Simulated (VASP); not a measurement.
# As2O3 (Fd-3m) in VASP: settings compared, part 2 of 2

VASP 6.6.1.

## (3) Electric field gradients, LDA

Input file INCAR:

```
SYSTEM = As2O3
PREC = Accurate
ENCUT = 520
EDIFF = 1E-8
ISMEAR = -1
SIGMA = 0.02
LREAL = Auto
LASPH = .TRUE.
NELM = 100
ALGO = Normal
ISIF = 2
LWAVE = .FALSE.
LCHARG = .FALSE.
LEFG = .TRUE.
NBANDS = 72
```

Input file KPOINTS:

```
regular mesh
0
G
  4 4 4
  0 0 0
```

Input file POSCAR:

```
As2O3
1.0
    0.0000000000      5.5736127519      5.5736127519
    5.5736127519      0.0000000000      5.5736127519
    5.5736127519      5.5736127519      0.0000000000
As O
8 12
Direct
    0.3529114200      0.3529114200      0.3529114200
    0.3087342600      0.8970885800      0.8970885800
    0.8970885800      0.8970885800      0.3087342600
    0.8970885800      0.3087342600      0.8970885800
    0.3529114200      0.3529114200      0.9412657400
    0.3529114200      0.9412657400      0.3529114200
    0.9412657400      0.3529114200      0.3529114200
    0.8970885800      0.8970885800      0.8970885800
    0.4237480000      0.0762520000      0.4237480000
    0.1737480000      0.8262520000      0.1737480000
    0.4237480000      0.4237480000      0.0762520000
    0.0762520000      0.4237480000      0.4237480000
    0.4237480000      0.0762520000      0.0762520000
    0.0762520000      0.0762520000      0.4237480000
    0.8262520000      0.8262520000      0.1737480000
    0.1737480000      0.1737480000      0.8262520000
    0.0762520000      0.4237480000      0.0762520000
    0.8262520000      0.1737480000      0.1737480000
    0.1737480000      0.8262520000      0.8262520000
    0.8262520000      0.1737480000      0.8262520000
```

Potentials or basis: VASP PAW LDA potentials, release 64 (As, O).

Started as:

```bash
$ cat potpaw_LDA.64/As/POTCAR potpaw_LDA.64/O/POTCAR > POTCAR
$ mpirun -np 1 vasp_std > vasp.out
```

OUTCAR:

```text
SYSTEM = As2O3
   PREC = Accurate
   ENCUT = 520
   EDIFF = 1E-8
   ISMEAR = -1
   LREAL = Auto
   LASPH = .TRUE.
   NELM = 100
   ISIF = 2

 ion  position               nearest neighbor table
   1  0.353  0.353  0.353-   9 1.80  11 1.80  12 1.80
   2  0.309  0.897  0.897-  10 1.80  16 1.80  19 1.80
   3  0.897  0.897  0.309-  10 1.80  18 1.80  15 1.80
   4  0.897  0.309  0.897-  16 1.80  18 1.80  20 1.80
   5  0.353  0.353  0.941-  13 1.80  17 1.80  11 1.80
   6  0.353  0.941  0.353-  13 1.80  14 1.80   9 1.80
   7  0.941  0.353  0.353-  14 1.80  17 1.80  12 1.80
   8  0.897  0.897  0.897-  15 1.80  19 1.80  20 1.80
   9  0.424  0.076  0.424-   1 1.80   6 1.80
  10  0.174  0.826  0.174-   2 1.80   3 1.80
  11  0.424  0.424  0.076-   1 1.80   5 1.80
  12  0.076  0.424  0.424-   1 1.80   7 1.80
  13  0.424  0.076  0.076-   6 1.80   5 1.80
  14  0.076  0.076  0.424-   6 1.80   7 1.80
  15  0.826  0.826  0.174-   8 1.80   3 1.80
  16  0.174  0.174  0.826-   2 1.80   4 1.80
  17  0.076  0.424  0.076-   7 1.80   5 1.80
  18  0.826  0.174  0.174-   4 1.80   3 1.80
  19  0.174  0.826  0.826-   8 1.80   2 1.80
  20  0.826  0.174  0.826-   8 1.80   4 1.80

  LATTYP: Found a face centered cubic cell.
 ALAT       =    11.1472255038

  Lattice vectors:

[... 822 lines left out ...]

  energy  without entropy=     -135.0208197525  energy(sigma->0) =     -135.02081975

 Electric field gradients (V/A^2)
---------------------------------------------------------------------
 ion       V_xx      V_yy      V_zz      V_xy      V_xz      V_yz
---------------------------------------------------------------------
   1       0.000    -0.000     0.000  -127.040  -127.040  -127.040
   2       0.000    -0.000    -0.000   127.040   127.040  -127.040
   3      -0.000    -0.000     0.000  -127.040   127.040   127.040
   4      -0.000     0.000    -0.000   127.040  -127.040   127.040
   5      -0.000    -0.000     0.000  -127.040   127.040   127.040
   6      -0.000     0.000    -0.000   127.040  -127.040   127.040
[... 12 lines left out ...]
  19     -15.351     7.675     7.675     0.001     0.001   106.414
  20       7.675   -15.351     7.675     0.001   106.414     0.001
---------------------------------------------------------------------

 Electric field gradients after diagonalization (V/A^2)
 (convention: |V_zz| > |V_xx| > |V_yy|)
----------------------------------------------------------------------
 ion       V_xx      V_yy      V_zz     asymmetry (V_yy - V_xx)/ V_zz
----------------------------------------------------------------------
   1     127.040   127.040  -254.081       0.000
   2     127.041   127.040  -254.081       0.000
   3     127.041   127.040  -254.081       0.000
   4     127.041   127.040  -254.081       0.000
   5     127.041   127.040  -254.081       0.000
   6     127.041   127.040  -254.081       0.000
[... 12 lines left out ...]
  19     -98.738   -15.351   114.089       0.731
  20     -98.738   -15.351   114.089       0.731
----------------------------------------------------------------------

           NMR quadrupolar parameters

 Cq : quadrupolar parameter    Cq=e*Q*V_zz/h
 eta: asymmetry parameters     (V_yy - V_xx)/ V_zz
 Q  : nuclear electric quadrupole moment in mb (millibarn)
----------------------------------------------------------------------
 ion       Cq(MHz)       eta       Q (mb)
----------------------------------------------------------------------
   1      -0.614       0.000       1.000
   2      -0.614       0.000       1.000
   3      -0.614       0.000       1.000
   4      -0.614       0.000       1.000
   5      -0.614       0.000       1.000
   6      -0.614       0.000       1.000
[... 12 lines left out ...]
  19       0.276       0.731       1.000
  20       0.276       0.731       1.000
----------------------------------------------------------------------
```

stdout:

```text
POSCAR found type information on POSCAR AsO
 POSCAR found :  2 types and      20 ions
 scaLAPACK will be used
 LDA part: xc-table for (Slater(with rela. corr.)+CA(PZ))
 , standard interpolation
 POSCAR, INCAR and KPOINTS ok, starting setup
 FFT: planning ... GRIDC
 FFT: planning ... GRID_SOFT
 FFT: planning ... GRID
 WAVECAR not read
 entering main loop
ion   1

ion   2

ion   3

ion   4

ion   5

ion   6

ion   7

ion   8

ion   9

ion  10

ion  11

ion  12

ion  13

ion  14

ion  15

ion  16

ion  17

ion  18

ion  19

ion  20
```

Wall time 7.6 min (1 thread of Intel Xeon Platinum 8488C (Sapphire Rapids), shared host); peak memory 0.43 GiB.

Results:

```yaml
Free_energy: -135.0208 eV
Pressure: -1.0 GPa
Largest_force: 0.159 eV/Å
Band_gap_on_the_k_mesh: 4.03 eV (least direct gap 4.07 eV)
Largest_electric_field_gradient_by_atom: As -254.1; O +114.1 V/Å²
```

Forces on the atoms (eV/Å):
```
As   0.044  0.044  0.044
As  -0.044  0.044  0.044
As   0.044  0.044 -0.044
As   0.044 -0.044  0.044
As  -0.044 -0.044  0.044
As  -0.044  0.044 -0.044
As   0.044 -0.044 -0.044
As  -0.044 -0.044 -0.044
O    0.000  0.159  0.000
O    0.000  0.159  0.000
O    0.000  0.000  0.159
O    0.159  0.000  0.000
O   -0.159  0.000  0.000
O    0.000  0.000 -0.159
O    0.000  0.000 -0.159
O    0.000  0.000  0.159
O    0.000 -0.159  0.000
O    0.159  0.000  0.000
O   -0.159  0.000  0.000
O    0.000 -0.159  0.000
```

Electric field gradients, principal values (V/Å²):
```tsv
atom	least	middle	greatest (by size)
1 As	127.040	127.040	-254.081
2 As	127.040	127.041	-254.081
3 As	127.040	127.041	-254.081
4 As	127.040	127.041	-254.081
5 As	127.040	127.041	-254.081
6 As	127.040	127.041	-254.081
7 As	127.040	127.041	-254.081
8 As	127.040	127.040	-254.081
9 O	-15.351	-98.738	114.089
10 O	-15.351	-98.738	114.089
11 O	-15.351	-98.738	114.089
12 O	-15.351	-98.738	114.089
13 O	-15.351	-98.738	114.089
14 O	-15.351	-98.738	114.089
15 O	-15.351	-98.738	114.089
16 O	-15.351	-98.738	114.089
17 O	-15.351	-98.738	114.089
18 O	-15.351	-98.738	114.089
19 O	-15.351	-98.738	114.089
20 O	-15.351	-98.738	114.089
```

Caveat: without QUAD_EFG the Cq values of the log hold for a quadrupole moment of 1 mb, not for the nuclei. A k mesh can miss the band edges.
